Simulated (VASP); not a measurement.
Here is a VASP 6.6.1 calculation.

The input INCAR:

```
SYSTEM = Li
  ALGO = Fast
  EDIFF = 1E-6
  ENCUT = 520
  GGA = PE
  ISIF = 2
  ISMEAR = 0
  LASPH = .True.
  LCHARG = .False.
  LREAL = .False.
  LWAVE = .False.
  NBANDS = 8
  NELM = 80
  PREC = Accurate
  SIGMA = 0.022
```

KPOINTS

```
k-points
0
Gamma
  11 11 11
  0 0 0
```

The input POSCAR:

```
Li
1.0
   -1.7546500000      1.7546500000      1.7546500000
    1.7546500000     -1.7546500000      1.7546500000
    1.7546500000      1.7546500000     -1.7546500000
Li
1
Direct
    0.0000000000      0.0000000000      0.0000000000
```

Potentials or basis: VASP PAW PBE potentials, release 64 (Li_sv).

Run with:

```console
$ cat potpaw_PBE.64/Li_sv/POTCAR > POTCAR
$ mpirun -np 1 vasp_std > vasp.out
```

What does it give for the band gap on the k mesh?

None (metal or under the smearing width).

Time and hardware: the PBE single point behind this took 11 s (wall time) on one MPI rank of Intel Xeon 8259CL. The host was shared, so the time is rough.
